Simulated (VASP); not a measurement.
## A VASP study of ZnSb (r2SCAN): structure first, properties next

What structure and properties does r2SCAN give ZnSb, and how near are they to the measured ones? The steps: full relaxation (r2SCAN), single point with fields (r2SCAN), band structure (r2SCAN), density of states (r2SCAN), optical spectrum (r2SCAN), volume scan with r2SCAN and fit for r2SCAN. Left out of this account: 1 further run (phonons: its modes failed a check). The start is a cell from a database of measured crystal structures.

Main program and level: VASP 6.6.1; r2SCAN; plane waves and PAW (Zn, Sb).

**Measured values to reproduce.**

“Thermal and Vibrational Properties of Thermoelectric ZnSb - Exploring the Origin of Low Thermal Conductivity” (2015, arxiv:1502.05901) reports for ZnSb, orthorhombic ZnSb, by powder XRD, Rietveld (polycrystalline powder, 300 K): lattice constant a (a at room temperature) 6.2055 ± 0.0002 Å; lattice constant b (b at room temperature) 7.746 ± 0.0002 Å; lattice constant c (c at room temperature) 8.1026 ± 0.0002 Å.

Most raw output is cut from this account.

## Step 1: The starting structure

Before any relaxation, the start is as follows. The structure is orthorhombic, space group Pbca (No. 61). The conventional cell has a = 6.218 Å, b = 7.741 Å, c = 8.115 Å, α = 90.00°, β = 90.00°, γ = 90.00°. Nearest to Zn lie 4 Sb at 2.64 to 2.94 Å and 1 Zn at 2.82 Å. Nearest to Sb lie 4 Zn at 2.64 to 2.94 Å and 1 Sb at 2.81 Å. Farther neighbours are not listed.

Structure file:

```cif
data_structure
_symmetry_space_group_name_H-M 'P 1'
_symmetry_Int_Tables_number 1
_cell_length_a 6.2180
_cell_length_b 7.7410
_cell_length_c 8.1150
_cell_angle_alpha 90.000
_cell_angle_beta 90.000
_cell_angle_gamma 90.000
_cell_volume 390.60
loop_
_atom_site_label
_atom_site_type_symbol
_atom_site_fract_x
_atom_site_fract_y
_atom_site_fract_z
_atom_site_occupancy
Zn1 Zn 0.45390 0.11150 0.86730 1
Zn2 Zn 0.04610 0.88850 0.36730 1
Zn3 Zn 0.95390 0.38850 0.13270 1
Zn4 Zn 0.54610 0.61150 0.63270 1
Zn5 Zn 0.54610 0.88850 0.13270 1
Zn6 Zn 0.95390 0.11150 0.63270 1
Zn7 Zn 0.04610 0.61150 0.86730 1
Zn8 Zn 0.45390 0.38850 0.36730 1
Sb9 Sb 0.14200 0.08410 0.10830 1
Sb10 Sb 0.35800 0.91590 0.60830 1
Sb11 Sb 0.64200 0.41590 0.89170 1
Sb12 Sb 0.85800 0.58410 0.39170 1
Sb13 Sb 0.85800 0.91590 0.89170 1
Sb14 Sb 0.64200 0.08410 0.39170 1
Sb15 Sb 0.35800 0.58410 0.10830 1
Sb16 Sb 0.14200 0.41590 0.60830 1
```

## Step 2: Full relaxation (r2SCAN)

The start need not lie at this functional's minimum. ISIF = 3 frees volume, shape and positions, and EDIFFG sets the threshold on forces and stress at which the search stops. r2SCAN adds the kinetic-energy density, costs more than a GGA and is run with LASPH.

Input file INCAR:

```
SYSTEM = ZnSb
PREC = Accurate
ENCUT = 400
EDIFF = 1E-06
NELM = 100
ISMEAR = 0
SIGMA = 0.05
LREAL = .FALSE.
ALGO = Normal
METAGGA = R2SCAN
LASPH = .TRUE.
NBANDS = 84
LORBIT = 11
LWAVE = .FALSE.
LCHARG = .FALSE.
KPAR = 4
NCORE = 2
IBRION = 2
NSW = 60
ISIF = 3
EDIFFG = -0.01
```

Input file POSCAR:

```
ZnSb
1.0
    6.2180000000      0.0000000000      0.0000000000
    0.0000000000      7.7410000000      0.0000000000
    0.0000000000      0.0000000000      8.1150000000
Zn Sb
8 8
Direct
    0.4539000000      0.1115000000      0.8673000000
    0.0461000000      0.8885000000      0.3673000000
    0.9539000000      0.3885000000      0.1327000000
    0.5461000000      0.6115000000      0.6327000000
    0.5461000000      0.8885000000      0.1327000000
    0.9539000000      0.1115000000      0.6327000000
    0.0461000000      0.6115000000      0.8673000000
    0.4539000000      0.3885000000      0.3673000000
    0.1420000000      0.0841000000      0.1083000000
    0.3580000000      0.9159000000      0.6083000000
    0.6420000000      0.4159000000      0.8917000000
    0.8580000000      0.5841000000      0.3917000000
    0.8580000000      0.9159000000      0.8917000000
    0.6420000000      0.0841000000      0.3917000000
    0.3580000000      0.5841000000      0.1083000000
    0.1420000000      0.4159000000      0.6083000000
```

Input file KPOINTS:

```
Automatic mesh
0
Gamma
4 3 3
0 0 0
```

PAW data sets: Zn and Sb (PBE family, release 64).

Command:

```console
$ mpirun -np 8 vasp_std
```

Run time: 34 min. Hardware: 8 MPI ranks of Intel Xeon Platinum 8375C at 2.90GHz (Ice Lake), shared host; peak memory 2.6 GiB; 4.5 h of CPU time.

The gap is read on the k-mesh alone, so it is an upper bound where the band edges lie off the mesh. The PAW data sets were made with PBE, which is usual practice but a small mismatch for other functionals. The run keeps the 8 symmetry operations of its start, so it cannot find a distortion of lower symmetry.

The steps of the relaxation (22 of 24):

| step | energy less that of the first step (eV) | largest force (eV/Å) | pressure (GPa) | volume (Å³) |
| --- | --- | --- | --- | --- |
| 1 | 0.0000 | 0.2558 | -0.05 | 390.60 |
| 2 | -0.0294 | 0.1801 | -0.05 | 390.20 |
| 3 | -0.0425 | 0.1245 | -0.01 | 389.79 |
| 4 | -0.0435 | 0.1118 | 0.03 | 389.65 |
| 5 | -0.0584 | 0.0965 | 0.00 | 389.71 |
| 6 | -0.0619 | 0.1046 | -0.01 | 389.73 |
| 8 | -0.0725 | 0.0554 | 0.04 | 389.68 |
| 9 | -0.0794 | 0.0490 | 0.08 | 389.60 |
| 10 | -0.0797 | 0.0676 | 0.10 | 389.58 |
| 11 | -0.0814 | 0.0366 | -0.19 | 391.22 |
| 12 | -0.0819 | 0.0375 | -0.10 | 390.67 |
| 13 | -0.0841 | 0.0360 | 0.08 | 389.45 |
| 14 | -0.0842 | 0.0367 | 0.11 | 389.28 |
| 15 | -0.0858 | 0.0426 | 0.04 | 389.66 |
| 16 | -0.0881 | 0.0645 | -0.14 | 390.79 |
| 17 | -0.0889 | 0.0618 | -0.10 | 390.72 |
| 19 | -0.0895 | 0.0528 | -0.06 | 390.46 |
| 20 | -0.0897 | 0.0556 | -0.07 | 390.54 |
| 21 | -0.0903 | 0.0439 | -0.04 | 390.35 |
| 22 | -0.0913 | 0.0142 | 0.09 | 389.77 |
| 23 | -0.0914 | 0.0115 | 0.04 | 390.08 |
| 24 | -0.0914 | 0.0090 | -0.01 | 390.44 |

| conventional cell, symmetrised | before | after | change |
| --- | --- | --- | --- |
| a (Å) | 6.218 | 6.217 | -0.0 % |
| b (Å) | 7.741 | 7.737 | -0.1 % |
| c (Å) | 8.115 | 8.118 | +0.0 % |
| volume (Å³/atom) | 24.41 | 24.40 | -0.0 % |

The atoms that moved most (Å, as changes of fractional coordinates times the final cell):

| atom | dx | dy | dz | length |
| --- | --- | --- | --- | --- |
| Zn4 | -0.060 | -0.052 | -0.034 | 0.087 |
| Zn7 | -0.060 | -0.052 | 0.034 | 0.087 |
| Zn5 | -0.060 | 0.052 | -0.034 | 0.087 |
| Zn6 | 0.060 | -0.052 | -0.034 | 0.087 |
| Zn2 | -0.060 | 0.052 | 0.034 | 0.087 |
| Zn3 | 0.060 | 0.052 | -0.034 | 0.087 |
| Zn1 | 0.060 | -0.052 | 0.034 | 0.087 |
| Zn8 | 0.060 | 0.052 | 0.034 | 0.087 |

The relaxed structure:

```xyz
16
Lattice="6.2166 0.0000 0.0000 0.0000 7.7367 0.0000 0.0000 0.0000 8.1179" Properties=species:S:1:pos:R:3 pbc="T T T"
Zn    2.8820    0.8101    7.0748
Zn    0.2263    6.9266    3.0159
Zn    5.9903    3.0582    1.0431
Zn    3.3346    4.6785    5.1020
Zn    3.3346    6.9266    1.0431
Zn    5.9903    0.8101    5.1020
Zn    0.2263    4.6785    7.0748
Zn    2.8820    3.0582    3.0159
Sb    0.8847    0.6487    0.8787
Sb    2.2236    7.0880    4.9376
Sb    3.9930    3.2197    7.2392
Sb    5.3319    4.5170    3.1802
Sb    5.3319    7.0880    7.2392
Sb    3.9930    0.6487    3.1802
Sb    2.2236    4.5170    0.8787
Sb    0.8847    3.2197    4.9376
```

Numbers from this step:

* electrons: 136
* bands: 84
* irreducible k points: 12
* symmetry operations: 8
* free energy (TOTEN): -277.8282 eV
* Fermi energy: 5.044 eV
* pressure: -0.009241 GPa
* metallic: no
* valence top at k: 0.5, 0, 0
* conduction bottom at k: 0, 0, 0.3333
* least direct gap at k: 0.5, 0, 0
* SCF cycles over all ionic steps: 199
* gap on the k-mesh: 0.4696 eV
* least direct gap on the k-mesh: 0.6999 eV

It ends with a largest force of 0.009 eV/Å and a pressure of -0.01 GPa. The volume lies -0.0 % from that of the database's start, which holds the thermal and zero-point expansion of its experiment.

## Step 3: Single point with fields (r2SCAN)

A single point on the relaxed cell gives a clean self-consistent state, with density, ELF and potential written out.

Edit INCAR of step 2 so:

```diff
@@ -14,8 +14,6 @@
 LWAVE = .FALSE.
-LCHARG = .FALSE.
-KPAR = 4
+LCHARG = .TRUE.
 NCORE = 2
-IBRION = 2
-NSW = 60
-ISIF = 3
-EDIFFG = -0.01
+ISIF = 2
+LELF = .TRUE.
+LVHAR = .TRUE.
```

Input file POSCAR:

```
ZnSb
1.0
    6.2166224712      0.0000000000      0.0000000000
    0.0000000000      7.7367011607      0.0000000000
    0.0000000000      0.0000000000      8.1178643578
Zn Sb
8 8
Direct
    0.4635922419      0.1047146190      0.8715094253
    0.0364077581      0.8952853810      0.3715094253
    0.9635922419      0.3952853810      0.1284905747
    0.5364077581      0.6047146190      0.6284905747
    0.5364077581      0.8952853810      0.1284905747
    0.9635922419      0.1047146190      0.6284905747
    0.0364077581      0.6047146190      0.8715094253
    0.4635922419      0.3952853810      0.3715094253
    0.1423131241      0.0838419336      0.1082418470
    0.3576868759      0.9161580664      0.6082418470
    0.6423131241      0.4161580664      0.8917581530
    0.8576868759      0.5838419336      0.3917581530
    0.8576868759      0.9161580664      0.8917581530
    0.6423131241      0.0838419336      0.3917581530
    0.3576868759      0.5838419336      0.1082418470
    0.1423131241      0.4161580664      0.6082418470
```

KPOINTS is that of step 2.

Command:

```console
$ mpirun -np 8 vasp_std
```

It took 2.7 min on 8 MPI ranks; peak memory 1.6 GiB.

Numbers from this step:

* electronic steps: 19
* free energy (TOTEN): -277.8280 eV
* pressure: -0.007260 GPa

Valence electrons inside each PAW sphere by angular momentum. Sphere charges, by row:

| atom | s (e) | p (e) | d (e) | tot (e) |
| --- | --- | --- | --- | --- |
| Zn1 | 0.586 | 0.406 | 9.75 | 10.74 |
| Zn2 | 0.586 | 0.406 | 9.75 | 10.74 |
| Zn3 | 0.586 | 0.406 | 9.75 | 10.74 |
| Zn4 | 0.586 | 0.406 | 9.75 | 10.74 |
| Zn5 | 0.586 | 0.406 | 9.75 | 10.74 |
| Zn6 | 0.586 | 0.406 | 9.75 | 10.74 |
| Zn7 | 0.586 | 0.406 | 9.75 | 10.74 |
| Zn8 | 0.586 | 0.406 | 9.75 | 10.74 |
| Sb9 | 1.121 | 1.308 | 0.031 | 2.46 |
| Sb10 | 1.121 | 1.308 | 0.031 | 2.46 |
| Sb11 | 1.121 | 1.308 | 0.031 | 2.46 |
| Sb12 | 1.121 | 1.308 | 0.031 | 2.46 |
| Sb13 | 1.121 | 1.308 | 0.031 | 2.46 |
| Sb14 | 1.121 | 1.308 | 0.031 | 2.46 |
| Sb15 | 1.121 | 1.308 | 0.031 | 2.46 |
| Sb16 | 1.121 | 1.308 | 0.031 | 2.46 |

ELF in the ac plane at fractional y = 0.084, with atoms of Zn and Sb within 0.2 Å of it. It is the smooth field of the valence electrons, not physical close to the nuclei.

Ten even steps from '_' (0.01) to '@' (0.83), each cell a mean:
```
##%%%%%%%%++::::::::::--====++**##
**++++++==::..____..::--==********
==::..::::::..______::::++**####**
==::____::::..____..::::==##%%%%##
--::....::--::::::::::::--**##**++
::::..::==++++==--::....::====--::
..::::--++##%%##++--..__..::::..__
__..::--**##%%##**--......::::____
__..::==++####****==------::::____
..::::--++++****##########++--::..
::::::----==++**%%%%%%%%@@%%++--::
::::::::::::==**%%%%%%%%@@@@%%++--
::......__..--**%%%%****%%@@@@**--
::::....____::++%%%%****%%@@%%++::
::--==--..__..++%%@@%%%%@@@@##--::
++##%%##++::..--##@@@@@@@@%%==::::
%%@@@@@@%%++::::++%%@@@@%%++::..==
@@@@@@@@@@##==::::==****==::__::**
@@%%##%%@@@@**--::::::::..____--##
%%##++##@@@@%%==::......____..==##
%%####%%@@@@%%++--::........::++##
%%%%%%@@@@@@**--::::::::::--==++##
```
Columns run along a (6.2 Å), rows up along c (8.1 Å). Atoms in or near the plane, at fractional coordinates: Zn at (0.46, 0.87), Zn at (0.96, 0.63), Sb at (0.14, 0.11), Sb at (0.64, 0.39).

Valence density in the ac plane at fractional y = 0.084, with atoms of Zn and Sb within 0.2 Å of it. It is the smooth field of the valence electrons, not physical close to the nuclei.

Ten steps, logarithmic in the rise over the least value, from '0' (0 e/Å³) to '9' (14 e/Å³), each cell a mean:
```
33333334433222233
22223358863322333
22222369974323333
22222358863222333
22222335543222333
33222233332222334
64322333222222367
95322333222223489
85322333222223489
63322233333333357
33222223333333333
22222223333333333
22222223331133332
22222222331023322
22222222333333322
23322222333333222
33333222233332222
33333322222222223
33123332222222223
32013332222222223
33223332222222223
33333333322222223
```
Columns run along a (6.2 Å), rows up along c (8.1 Å). Atoms in or near the plane, at fractional coordinates: Zn at (0.46, 0.87), Zn at (0.96, 0.63), Sb at (0.14, 0.11), Sb at (0.64, 0.39).

Electrostatic potential energy in the ac plane at fractional y = 0.084, with atoms of Zn and Sb within 0.2 Å of it. With pseudopotentials it is smooth inside the atoms' cores, unlike the true potential.

Ten even steps from '_' (-81 eV) to '@' (3 eV), each cell a mean:
```
@@@@%%@@@@@@%%%%%%%%@@@@@@@@@@@@@@
@@@@@@@@@@@@%%%%%%%%%%@@@@@@@@@@@@
@@@@@@@@@@%%%%%%%%%%%%@@@@@@@@@@@@
@@@@@@@@@@@@%%%%%%%%%%@@@@@@@@@@@@
@@@@@@@@@@@@%%%%%%%%@@@@@@@@@@@@@@
%%@@@@@@@@@@@@@@@@@@@@@@@@@@@@%%%%
%%%%@@@@@@@@@@@@@@@@@@@@@@@@%%%%%%
%%%%@@@@@@@@@@@@@@@@@@@@@@@@%%%%%%
%%%%@@@@@@@@@@@@@@@@@@@@@@@@%%%%%%
%%%%@@@@@@@@@@@@@@@@@@@@@@@@%%%%%%
@@@@@@@@@@@@@@@@@@%%####%%@@@@@@%%
@@@@@@@@@@@@@@@@%%++::..==##@@@@@@
@@@@@@@@@@@@@@@@##::____..++@@@@@@
@@@@@@@@@@@@@@@@##..______++@@@@@@
@@@@@@@@@@@@@@@@%%==..__--##@@@@@@
@@@@@@@@@@@@@@@@@@%%****##@@@@@@@@
@@%%%%%%@@@@@@@@@@@@@@@@@@@@@@@@@@
%%==::--**@@@@@@@@@@@@@@@@@@@@@@@@
++..____--%%@@@@@@@@@@@@@@@@@@@@@@
==______::##@@@@@@@@@@@@@@@@@@@@%%
**..____==%%@@@@@@@@@@@@@@@@@@@@@@
%%**==++##@@@@@@@@@@@@@@@@@@@@@@@@
```
Columns run along a (6.2 Å; values clipped at the 3rd and 97th percentile), rows up along c (8.1 Å). Atoms in or near the plane, at fractional coordinates: Zn at (0.46, 0.87), Zn at (0.96, 0.63), Sb at (0.14, 0.11), Sb at (0.64, 0.39).

In this run the pressure is -0.01 GPa, small enough to go on.

## Step 4: Band structure (r2SCAN)

Levels along the symmetry lines show where the bands peak and cross; KPOINTS_OPT computes them in the converged potential.

Input file INCAR:

```
SYSTEM = ZnSb
PREC = Accurate
ENCUT = 400
EDIFF = 1E-06
NELM = 100
ISMEAR = 0
SIGMA = 0.05
LREAL = .FALSE.
ALGO = Normal
METAGGA = R2SCAN
LASPH = .TRUE.
NBANDS = 104
LORBIT = 11
LWAVE = .FALSE.
LCHARG = .FALSE.
KPAR = 4
NCORE = 2
```

POSCAR is that of step 3.

KPOINTS is that of step 3.

Input file KPOINTS_OPT:

```
Line mode
12
Line-mode
Reciprocal
  0.00000000   0.00000000   0.00000000 GAMMA
  0.50000000   0.00000000   0.00000000 X

  0.50000000   0.00000000   0.00000000 X
  0.50000000   0.50000000   0.00000000 S

  0.50000000   0.50000000   0.00000000 S
  0.00000000   0.50000000   0.00000000 Y

  0.00000000   0.50000000   0.00000000 Y
  0.00000000   0.00000000   0.00000000 GAMMA

  0.00000000   0.00000000   0.00000000 GAMMA
  0.00000000   0.00000000   0.50000000 Z

  0.00000000   0.00000000   0.50000000 Z
  0.50000000   0.00000000   0.50000000 U

  0.50000000   0.00000000   0.50000000 U
  0.50000000   0.50000000   0.50000000 R

  0.50000000   0.50000000   0.50000000 R
  0.00000000   0.50000000   0.50000000 T

  0.00000000   0.50000000   0.50000000 T
  0.00000000   0.00000000   0.50000000 Z

  0.00000000   0.50000000   0.00000000 Y
  0.00000000   0.50000000   0.50000000 T

  0.50000000   0.00000000   0.50000000 U
  0.50000000   0.00000000   0.00000000 X

  0.50000000   0.50000000   0.00000000 S
  0.50000000   0.50000000   0.50000000 R
```

Command:

```console
$ mpirun -np 8 vasp_std
```

Wall time 16 min (8 MPI ranks); peak memory 3.7 GiB; 2.1 h of CPU time.

Spin-orbit coupling is off here; with elements this heavy it splits and shifts levels by tenths of an eV or more.

Numbers from this step:

| Item | Value |
| --- | --- |
| electronic steps | 17 |
| bands | 104 |
| Fermi energy | 5.068 eV |
| pressure | -0.01066 GPa |
| least gap on mesh and path | 0.3431 eV |
| least direct gap on mesh and path | 0.6629 eV |
| valence top at k | 0.4091, 0, 0 |
| conduction bottom at k | 0, 0, 0.3636 |
| least direct gap at k | 0.4545, 0, 0 |

The electronic bands at the labelled points (eV, zero at the valence-band top; v1 is the highest filled band, c1 the lowest empty one):

| point | v4 | v3 | v2 | v1 | c1 | c2 | c3 | c4 |
| --- | --- | --- | --- | --- | --- | --- | --- | --- |
| Γ | -1.62 | -1.19 | -0.96 | -0.91 | 0.71 | 1.34 | 1.59 | 1.91 |
| 0.55 of the way | -1.05 | -0.68 | -0.63 | -0.26 | 0.79 | 1.06 | 1.56 | 1.62 |
| X | -0.64 | -0.64 | -0.09 | -0.09 | 0.61 | 0.61 | 1.56 | 1.56 |
| 0.45 of the way | -1.10 | -1.10 | -0.28 | -0.28 | 1.07 | 1.07 | 1.48 | 1.48 |
| S | -0.81 | -0.81 | -0.81 | -0.81 | 1.13 | 1.13 | 1.13 | 1.13 |
| 0.55 of the way | -1.42 | -1.42 | -1.10 | -1.10 | 1.13 | 1.13 | 1.15 | 1.15 |
| Y | -1.60 | -1.60 | -1.20 | -1.20 | 0.55 | 0.55 | 1.91 | 1.91 |
| 0.45 of the way | -1.82 | -1.33 | -1.14 | -1.03 | 0.73 | 1.35 | 1.43 | 1.66 |
| Γ | -1.62 | -1.19 | -0.96 | -0.91 | 0.71 | 1.34 | 1.59 | 1.91 |
| 0.45 of the way | -1.60 | -1.46 | -0.95 | -0.84 | 0.72 | 0.83 | 1.49 | 1.60 |
| Z | -1.65 | -1.65 | -0.74 | -0.74 | 0.61 | 0.61 | 0.68 | 0.68 |
| 0.45 of the way | -1.27 | -1.27 | -0.82 | -0.82 | 1.03 | 1.03 | 1.31 | 1.31 |
| U | -1.02 | -1.02 | -1.02 | -1.02 | 1.30 | 1.30 | 1.30 | 1.30 |
| 0.55 of the way | -1.21 | -1.21 | -1.21 | -1.21 | 0.91 | 0.91 | 0.91 | 0.91 |
| R | -1.19 | -1.19 | -1.19 | -1.19 | 0.83 | 0.83 | 0.83 | 0.83 |
| 0.45 of the way | -1.82 | -1.82 | -1.82 | -1.82 | 1.68 | 1.68 | 1.68 | 1.68 |
| T | -1.26 | -1.26 | -1.26 | -1.26 | 0.79 | 0.79 | 0.79 | 0.79 |
| 0.55 of the way | -1.60 | -1.60 | -1.23 | -1.23 | 0.89 | 0.89 | 0.97 | 0.97 |
| Z | -1.65 | -1.65 | -0.74 | -0.74 | 0.61 | 0.61 | 0.68 | 0.68 |
| jump to Y | -1.60 | -1.60 | -1.20 | -1.20 | 0.55 | 0.55 | 1.91 | 1.91 |
| 0.45 of the way | -1.57 | -1.57 | -1.28 | -1.28 | 0.94 | 0.94 | 1.39 | 1.39 |
| T | -1.26 | -1.26 | -1.26 | -1.26 | 0.79 | 0.79 | 0.79 | 0.79 |
| jump to U | -1.02 | -1.02 | -1.02 | -1.02 | 1.30 | 1.30 | 1.30 | 1.30 |
| 0.55 of the way | -0.73 | -0.73 | -0.72 | -0.72 | 1.04 | 1.04 | 1.78 | 1.78 |
| X | -0.64 | -0.64 | -0.09 | -0.09 | 0.61 | 0.61 | 1.56 | 1.56 |
| jump to S | -0.81 | -0.81 | -0.81 | -0.81 | 1.13 | 1.13 | 1.13 | 1.13 |

Of the projections kept (Zn, Sb), the largest for each band there; the rest of the weight can lie on other orbitals:

| point | v4 | v3 | v2 | v1 | c1 | c2 | c3 | c4 |
| --- | --- | --- | --- | --- | --- | --- | --- | --- |
| Γ | Sb 0.67 | Sb 0.59 | Sb 0.67 | Sb 0.62 | Zn 0.53 | Zn 0.55 | Zn 0.63 | Zn 0.69 |
| X | Sb 0.69 | Sb 0.69 | Sb 0.66 | Sb 0.66 | Zn 0.58 | Zn 0.58 | Sb 0.55 | Sb 0.55 |
| S | Sb 0.71 | Sb 0.71 | Sb 0.71 | Sb 0.71 | Zn 0.61 | Zn 0.61 | Zn 0.61 | Zn 0.61 |
| Y | Sb 0.58 | Sb 0.58 | Sb 0.59 | Sb 0.59 | Zn 0.65 | Zn 0.65 | Sb 0.67 | Sb 0.67 |
| Γ | Sb 0.67 | Sb 0.59 | Sb 0.67 | Sb 0.62 | Zn 0.53 | Zn 0.55 | Zn 0.63 | Zn 0.69 |
| Z | Sb 0.77 | Sb 0.77 | Sb 0.63 | Sb 0.63 | Zn 0.57 | Zn 0.57 | Sb 0.51 | Sb 0.51 |

The path lowers the gap by 0.13 eV against the mesh alone, so a band edge lies off the mesh.

## Step 5: Density of states (r2SCAN)

A density of states needs more k-points than a total energy; ISMEAR = -5 takes tetrahedra, and LORBIT projects the states on the PAW spheres. The mesh is finer than in the run before.

Edit INCAR of step 4 so:

```diff
@@ -5,3 +5,3 @@
 NELM = 100
-ISMEAR = 0
+ISMEAR = -5
 SIGMA = 0.05
@@ -15,3 +15,3 @@
 LCHARG = .FALSE.
-KPAR = 4
-NCORE = 2
+KPAR = 8
+NEDOS = 2001
```

POSCAR is that of step 4.

Input file KPOINTS:

```
Automatic mesh
0
Gamma
6 5 4
0 0 0
```

Command:

```console
$ mpirun -np 8 vasp_std
```

Elapsed: 9.6 min, on 8 MPI ranks; peak memory 6.7 GiB.

Numbers from this step:

| Property | Result |
| --- | --- |
| irreducible k points | 36 |
| free energy (TOTEN) | -277.8812 eV |
| Fermi energy | 4.839 eV |
| pressure | -0.006730 GPa |
| valence top at k | 0.5, 0, 0 |
| conduction bottom at k | 0, 0.4, 0 |
| least direct gap at k | 0.5, 0, 0 |
| gap on the k-mesh | 0.5615 eV |
| least direct gap on the k-mesh | 0.7003 eV |

The density of states has structure finer than the step of the table below, so its rows give means over 1 eV, whole bins alone (the curve runs from -12.0 to 1.98 eV). Peaks (eV: height): total -7.6: 191; Sb p -2.1: 3.20, -1.8: 3.47, -1.4: 3.47, -1.1: 3.88; Zn d -7.6: 182; Sb s -10.9: 7.64, -9.6: 6.38, -9.3: 7.45, -7.2: 2.16.

States under -12.0 eV and over 2.0 eV are left out. Density of states against energy, zero at the valence-band top; means over each step; values in states/eV/cell:

| energy (eV) | total | Sb p | Zn d | Sb s |
| --- | --- | --- | --- | --- |
| -11 | 6.72 | 0.0812 | 0.260 | 3.24 |
| -10 | 2.21 | 0.0310 | 0.271 | 0.922 |
| -9 | 5.85 | 0.0687 | 1.11 | 2.40 |
| -8 | 59.9 | 0.415 | 56.4 | 0.0813 |
| -7 | 20.1 | 0.0990 | 18.0 | 0.656 |
| -6 | 2.97 | 0.422 | 0.265 | 0.133 |
| -5 | 5.67 | 0.899 | 0.394 | 0.340 |
| -4 | 6.45 | 1.33 | 0.281 | 0.258 |
| -3 | 6.63 | 1.68 | 0.258 | 0.157 |
| -2 | 9.74 | 2.79 | 0.346 | 0.180 |
| -1 | 8.28 | 2.54 | 0.326 | 0.0897 |
| 0 | 0.269 | 0.0893 | 0.0134 | 0.00291 |
| 1 | 5.83 | 0.796 | 0.153 | 0.452 |

The gap on this mesh is 0.56 eV, over the 0.34 eV of the band run, since this mesh misses a band edge. In the top eV of the valence band the largest shares in the PAW spheres are Sb p 31 %. The rest lies in smaller channels or between the spheres.

(Continued in part 2 of 2.)

[Lines on the potential files, build, host, timing and source positions are cut from VASP's logs without a mark.]

[Logs are printed without paths, hosts, clocks, repeated set-up lines and the standing remarks that a program may print on its own settings, such as how far it seeks lower states.]

[Hosts, paths, dates, database ids (printed as entryN), source tags and the programs' standing remarks are cut or masked in the printed files.]

[A measured line is paired with the nearest computed mode of its activity, which favours agreement.]

[In band tables of VASP the shares of atoms and orbitals are scaled to a sum of 1 inside the atoms' spheres.]
